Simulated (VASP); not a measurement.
# YCu5 (P6/mmm) in VASP: a series of runs

The runs below take YCu5 through single point, with PBEsol.

Everything below comes from runs of VASP 6.6.1. Logs are shortened: lines on timing, memory, paths and dates and some standing lists are left out, and cuts for length are marked.

### Step 1. The cell of the first run

The structure is hexagonal, space group P6/mmm (No. 191). Conventional cell: a = 4.731 Å, b = 4.731 Å, c = 3.886 Å, α = 90.00°, β = 90.00°, γ = 120.00°. Within 3.6 Å of Y (site symmetry 6/mmm) lie 18 Cu at 2.73 to 3.06 Å. Cu (site symmetry mmm) has 8 Cu at 2.37 to 2.38 Å and 4 Y at 3.06 Å within 3.1 Å. Cu (site symmetry -6m2) has 9 Cu at 2.38 to 2.73 Å and 3 Y at 2.73 Å within 3.1 Å.

### Step 2. Single point, PBEsol (12.56 Å³/atom)

INCAR

```
SYSTEM = YCu5
PREC = Accurate
ENCUT = 520
EDIFF = 1E-7
ISMEAR = 0
SIGMA = 0.1
LREAL = .FALSE.
LASPH = .TRUE.
NELM = 60
ALGO = Fast
ISIF = 2
LWAVE = .FALSE.
LCHARG = .FALSE.
GGA = PS
NBANDS = 42
```

KPOINTS

```
regular mesh
0
G
  12 12 10
  0 0 0
```

POSCAR

```
YCu5
1.0
    4.7314567940      0.0000000000      0.0000000000
   -2.3657283970      4.0975617805      0.0000000000
    0.0000000000      0.0000000000      3.8860118210
Y Cu
1 5
Direct
    0.0000000000      0.0000000000      0.0000000000
    0.5000000000      0.0000000000      0.5000000000
    0.5000000000      0.5000000000      0.5000000000
    0.0000000000      0.5000000000      0.5000000000
    0.3333333333      0.6666666667      0.0000000000
    0.6666666667      0.3333333333      0.0000000000
```

Potentials or basis: VASP PAW PBE potentials, release 64 (Y_sv, Cu).

Launch:

```sh
> cat potpaw_PBE.64/Y_sv/POTCAR potpaw_PBE.64/Cu/POTCAR > POTCAR
> mpirun -np 1 vasp_std > vasp.out
```

OUTCAR:

```text
SYSTEM = YCu5
   PREC = Accurate
   ENCUT = 520
   EDIFF = 1E-7
   ISMEAR = 0
   LREAL = .FALSE.
   LASPH = .TRUE.
   NELM = 60
   ISIF = 2
   GGA = PS

 ion  position               nearest neighbor table
   1  0.000  0.000  0.000-   5 2.73   6 2.73   5 2.73   6 2.73   6 2.73   5 2.73   3 3.06   4 3.06
                             4 3.06   3 3.06   4 3.06   4 3.06   3 3.06   3 3.06   2 3.06   2 3.06
   2  0.500  0.000  0.500-   3 2.37   4 2.37   3 2.37   4 2.37   5 2.38   6 2.38   5 2.38   6 2.38
                             1 3.06   1 3.06   1 3.06   1 3.06
   3  0.500  0.500  0.500-   2 2.37   2 2.37   4 2.37   4 2.37   5 2.38   6 2.38   5 2.38   6 2.38
                             1 3.06   1 3.06   1 3.06   1 3.06
   4  0.000  0.500  0.500-   2 2.37   2 2.37   3 2.37   3 2.37   5 2.38   6 2.38   5 2.38   6 2.38
                             1 3.06   1 3.06   1 3.06   1 3.06
   5  0.333  0.667  0.000-   2 2.38   2 2.38   4 2.38   4 2.38   3 2.38   3 2.38   6 2.73   1 2.73
                             6 2.73   1 2.73   1 2.73   6 2.73
   6  0.667  0.333  0.000-   2 2.38   2 2.38   4 2.38   4 2.38   3 2.38   3 2.38   5 2.73   1 2.73
                             5 2.73   1 2.73   1 2.73   5 2.73

  LATTYP: Found a hexagonal cell.
 ALAT       =     4.7314567940
 C/A-ratio  =     0.8213140245

  Lattice vectors:

 A1 = (   4.7314567940,   0.0000000000,   0.0000000000)
 A2 = (  -2.3657283970,   4.0975617805,   0.0000000000)
 A3 = (   0.0000000000,   0.0000000000,   3.8860118210)

Analysis of symmetry for initial positions (statically):
=====================================================================
 Subroutine PRICEL returns:
 Original cell was already a primitive cell.

 Routine SETGRP: Setting up the symmetry group for a
 hexagonal supercell.

 Subroutine GETGRP returns: Found 24 space group operations
 (whereof 24 operations were pure point group operations)
 out of a pool of 24 trial point group operations.

The static configuration has the point symmetry D_6h.

Analysis of symmetry for dynamics (positions and initial velocities):
=====================================================================
 Subroutine PRICEL returns:
 Original cell was already a primitive cell.

 Routine SETGRP: Setting up the symmetry group for a
 hexagonal supercell.

 Subroutine GETGRP returns: Found 24 space group operations
 (whereof 24 operations were pure point group operations)
 out of a pool of 24 trial point group operations.

The dynamic configuration has the point symmetry D_6h.

 Subroutine INISYM returns: Found 24 space group operations
 (whereof 24 operations are pure point group operations),
 and found     1 'primitive' translations

----------------------------------------------------------------------------------------

                                     Primitive cell

  volume of cell :      75.3398

  direct lattice vectors                    reciprocal lattice vectors
     4.731456794  0.000000000  0.000000000     0.211351396  0.122023786  0.000000000
    -2.365728397  4.097561781  0.000000000     0.000000000  0.244047571  0.000000000
     0.000000000  0.000000000  3.886011821     0.000000000  0.000000000  0.257333237

  length of vectors
     4.731456794  4.731456794  3.886011821     0.244047571  0.244047571  0.257333237

  position of ions in fractional coordinates (direct lattice)
     0.000000000  0.000000000  0.000000000
     0.500000000  0.000000000  0.500000000
     0.500000000  0.500000000  0.500000000
     0.000000000  0.500000000  0.500000000
     0.333333333  0.666666667  0.000000000
     0.666666667  0.333333333  0.000000000

  ion indices of the primitive-cell ions
   primitive index   ion index
                 1           1
                 2           2
                 3           3
                 4           4
                 5           5
                 6           6

----------------------------------------------------------------------------------------

 KPOINTS: regular mesh

Automatic generation of k-mesh.
 Grid dimensions read from file:
 generate k-points for:   12   12   10

 Generating k-lattice:

  Cartesian coordinates                     Fractional coordinates (reciprocal lattice)
     0.017612616  0.010168649  0.000000000     0.083333333  0.000000000  0.000000000
     0.000000000  0.020337298  0.000000000     0.000000000  0.083333333  0.000000000
     0.000000000  0.000000000  0.025733324     0.000000000  0.000000000  0.100000000

  Length of vectors
     0.020337298  0.020337298  0.025733324

  Shift w.r.t. Gamma in fractional coordinates (k-lattice)
     0.000000000  0.000000000  0.000000000

 Subroutine IBZKPT returns following result:
 ===========================================

 Found    114 irreducible k-points:

 Following reciprocal coordinates:
            Coordinates               Weight
  0.000000  0.000000  0.000000      1.000000
  0.083333  0.000000  0.000000      6.000000
  0.166667  0.000000  0.000000      6.000000
  0.250000  0.000000  0.000000      6.000000
  0.333333  0.000000  0.000000      6.000000
  0.416667  0.000000  0.000000      6.000000
[... 16 lines left out ...]
  0.250000  0.000000  0.100000     12.000000
  0.333333  0.000000  0.100000     12.000000
 [... further k-points ...]
   k-points           NKPTS =    114   k-points in BZ     NKDIM =    114   number of bands    NBANDS=     42
   number of dos      NEDOS =    301   number of ions     NIONS =      6
   total plane-waves  NPLWV =  38880
   dimension x,y,z NGX =    36 NGY =   36 NGZ =   30
   dimension x,y,z NGXF=    72 NGYF=   72 NGZF=   60
   ions per type =               1   5
   NGX,Y,Z   is equivalent  to a cutoff of  12.65, 12.65, 12.83 a.u.
   NGXF,Y,Z  is equivalent  to a cutoff of  25.30, 25.30, 25.67 a.u.
 SYSTEM =  YCu5
   PREC   = accura    normal or accurate (medium, high low for compatibility)
   ISTART =      0    job   : 0-new  1-cont  2-samecut
   ICHARG =      2    charge: 1-file 2-atom 10-const
   ISPIN  =      1    spin polarized calculation?
   LNONCOLLINEAR =      F non collinear calculations
   LSORBIT =      F    spin-orbit coupling
   LASPH  =      T    aspherical Exc in radial PAW
   ENCUT  =  520.0 eV  38.22 Ry    6.18 a.u.   8.80  8.80  7.23*2*pi/ulx,y,z
   NELM   =     60;   NELMIN=  2; NELMDL= -5     # of ELM steps
   EDIFF  = 0.1E-06   stopping-criterion for ELM
   LREAL  =      F    real-space projection
   EDIFFG = 0.1E-05   stopping-criterion for IOM
   NSW    =      0    number of steps for IOM
   IBRION =     -1    ionic relax: 0-MD 1-quasi-New 2-CG
   NFREE  =      0    steps in history (QN), initial steepest desc. (CG)
   ISIF   =      2    stress and relaxation
   ISYM   =      2    0-nonsym 1-usesym 2-fastsym
   POTIM  = 0.5000    time-step for ionic-motion
   TEBEG  =    0.0;   TEEND  =   0.0 temperature during run
   PSTRESS=    0.0 pullay stress
   NELECT =      66.0000    total number of electrons
   NUPDOWN=      -1.0000    fix difference up-down
   EMIN   =  10.00;   EMAX   =-10.00  energy-range for DOS
   EFERMI =   0.00;   METHOD = LEGACY
   ISMEAR =     0;   SIGMA  =   0.10  broadening in eV -4-tet -1-fermi 0-gaus
   EFERMI_NEDOS =   21; number of points for ismear=-14 and -15
   IALGO  =     68    algorithm
   IMIX   =      4    mixing-type and parameters
     AMIX     =   0.40;   BMIX     =  1.00
     AMIX_MAG =   1.60;   BMIX_MAG =  1.00
  volume/ion in A,a.u.               =      12.56        84.74
  Fermi-wavevector in a.u.,A,eV,Ry     =   1.566443  2.960148 33.385216  2.453744
  Thomas-Fermi vector in A             =   2.668770
   LORBIT       =      0    0 simple, 1 ext, 2 COOP (PROOUT), +10 PAW based schemes
   GGA     = PS    functional components
   LHFCALC =     F    Hartree Fock is set to
   AEXX    =    0.0000 exact exchange contribution
   IVDW    =     0    specifies the selected vdW correction
   LEPSILON=     F    determine dielectric tensor
   LRPA    =     F    only Hartree local field effects (RPA)
 non-spin polarized calculation
 RMM-DIIS sequential band-by-band and
 Gauss-broadening in eV      SIGMA  =   0.10
  energy-cutoff  :      520.00
  volume of cell :       75.34
 maximum number of plane-waves:      2052
 NGX is ok and might be reduce to    36
   NGX = 17   NGY = 17   NGZ = 15

 number of electron      65.9999972 magnetization

 Free energy of the ion-electron system (eV)
  ---------------------------------------------------
  ext. energy  EPLUGINS =         0.00000000
  ---------------------------------------------------
  free energy    TOTEN  =       -28.84635654 eV

  energy without entropy =      -28.83081150  energy(sigma->0) =      -28.83858402

 E-fermi :   7.9644     XC(G=0): -12.8220

 val. band max:        7.9633439845   @ k =   0.3333   0.0000   0.3000
 cond. band min:       7.9653197826   @ k =   0.3333   0.3333   0.5000
 fundamental gap:      0.0019757981
 Fermi energy:         7.9643986356

 k-point     1 :       0.0000    0.0000    0.0000
  band No.  band energies     occupation
      1     -34.1901      2.00000
      2     -14.3505      2.00000
      3     -14.3505      2.00000
      4     -14.2445      2.00000
      5      -1.6175      2.00000
      6       1.9547      2.00000
[... 34 lines left out ...]
     41      15.7773      0.00000
     42      15.7940      0.00000

 k-point     2 :       0.0833    0.0000    0.0000
  band No.  band energies     occupation
      1     -34.1900      2.00000
      2     -14.3544      2.00000
      3     -14.3510      2.00000
      4     -14.2445      2.00000
      5      -1.5443      2.00000
      6       1.9893      2.00000
[... 34 lines left out ...]
     41      15.7797      0.00000
     42      16.0494      0.00000

 k-point     3 :       0.1667    0.0000    0.0000
  band No.  band energies     occupation
      1     -34.1896      2.00000
      2     -14.3649      2.00000
      3     -14.3524      2.00000
      4     -14.2446      2.00000
      5      -1.3299      2.00000
      6       2.0854      2.00000
[... 897 lines left out ...]
      4     -14.2612      2.00000
      5      -0.8842      2.00000
      6       2.1033      2.00000
[... 34 lines left out ...]
     41      15.2193      0.00000
     42      15.8762      0.00000

 k-point    24 :       0.3333    0.0000    0.1000
  band No.  band energies     occupation
      1     -34.1877      2.00000
      2     -14.3906      2.00000
      3     -14.3544      2.00000
      4     -14.2610      2.00000
      5      -0.4533      2.00000
      6       1.7341      2.00000
[... 34 lines left out ...]
     41      15.2602      0.00000
     42      15.7283      0.00000

 [... further k-points ...]

------------------------ aborting loop because EDIFF is reached ----------------------------------------

  FORCE on cell =-STRESS in cart. coord.  units (eV):
  Direction    XX          YY          ZZ          XY          YZ          ZX
  --------------------------------------------------------------------------------------
  -------------------------------------------------------------------------------------
  Total       10.4438702     10.4438702     10.5193789      0.0000000      0.0000000      0.0000000
  in kB      222.0994792    222.0994792    223.7052497      0.0000000      0.0000000      0.0000000
  external PRESSURE =     222.6347361 kB  Pullay stress =       0.0000000 kB

 VOLUME and BASIS-vectors are now :
 -----------------------------------------------------------------------------
  energy-cutoff  :      520.00
  volume of cell :       75.34
      direct lattice vectors                 reciprocal lattice vectors
     4.731456794  0.000000000  0.000000000     0.211351396  0.122023786  0.000000000
    -2.365728397  4.097561781  0.000000000     0.000000000  0.244047571  0.000000000
     0.000000000  0.000000000  3.886011821     0.000000000  0.000000000  0.257333237

 POSITION                                       TOTAL-FORCE (eV/Angst)
 -----------------------------------------------------------------------------------
      0.00000      0.00000      0.00000        -0.000000      0.000000     -0.000000
      2.36573      0.00000      1.94301        -0.000000      0.000000     -0.000000
      1.18286      2.04878      1.94301        -0.000000      0.000000     -0.000000
     -1.18286      2.04878      1.94301        -0.000000      0.000000     -0.000000
     -0.00000      2.73171      0.00000        -0.000000      0.000000      0.000000
      2.36573      1.36585      0.00000         0.000000     -0.000000     -0.000000
 -----------------------------------------------------------------------------------
    total drift:                                0.000000      0.000000      0.000000

  FREE ENERGIE OF THE ION-ELECTRON SYSTEM (eV)
  ---------------------------------------------------
  free  energy   TOTEN  =       -28.8463565389 eV

  energy  without entropy=      -28.8308115026  energy(sigma->0) =      -28.83858402
```

It took 5.5 min on 1 thread of Intel Xeon 6975P-C (Granite Rapids), shared host; peak memory 0.44 GiB.

Results:

```
Free energy            : -28.8464 eV
Pressure               : 22.3 GPa
Band gap on the k mesh : zero (bands 33 and 34 overlap by 1.74 eV)
```

Caveat: the cell stands under pressure; the PAW data sets were made with another functional, which shifts forces and pressure a little.

[end of part 1 of 2]
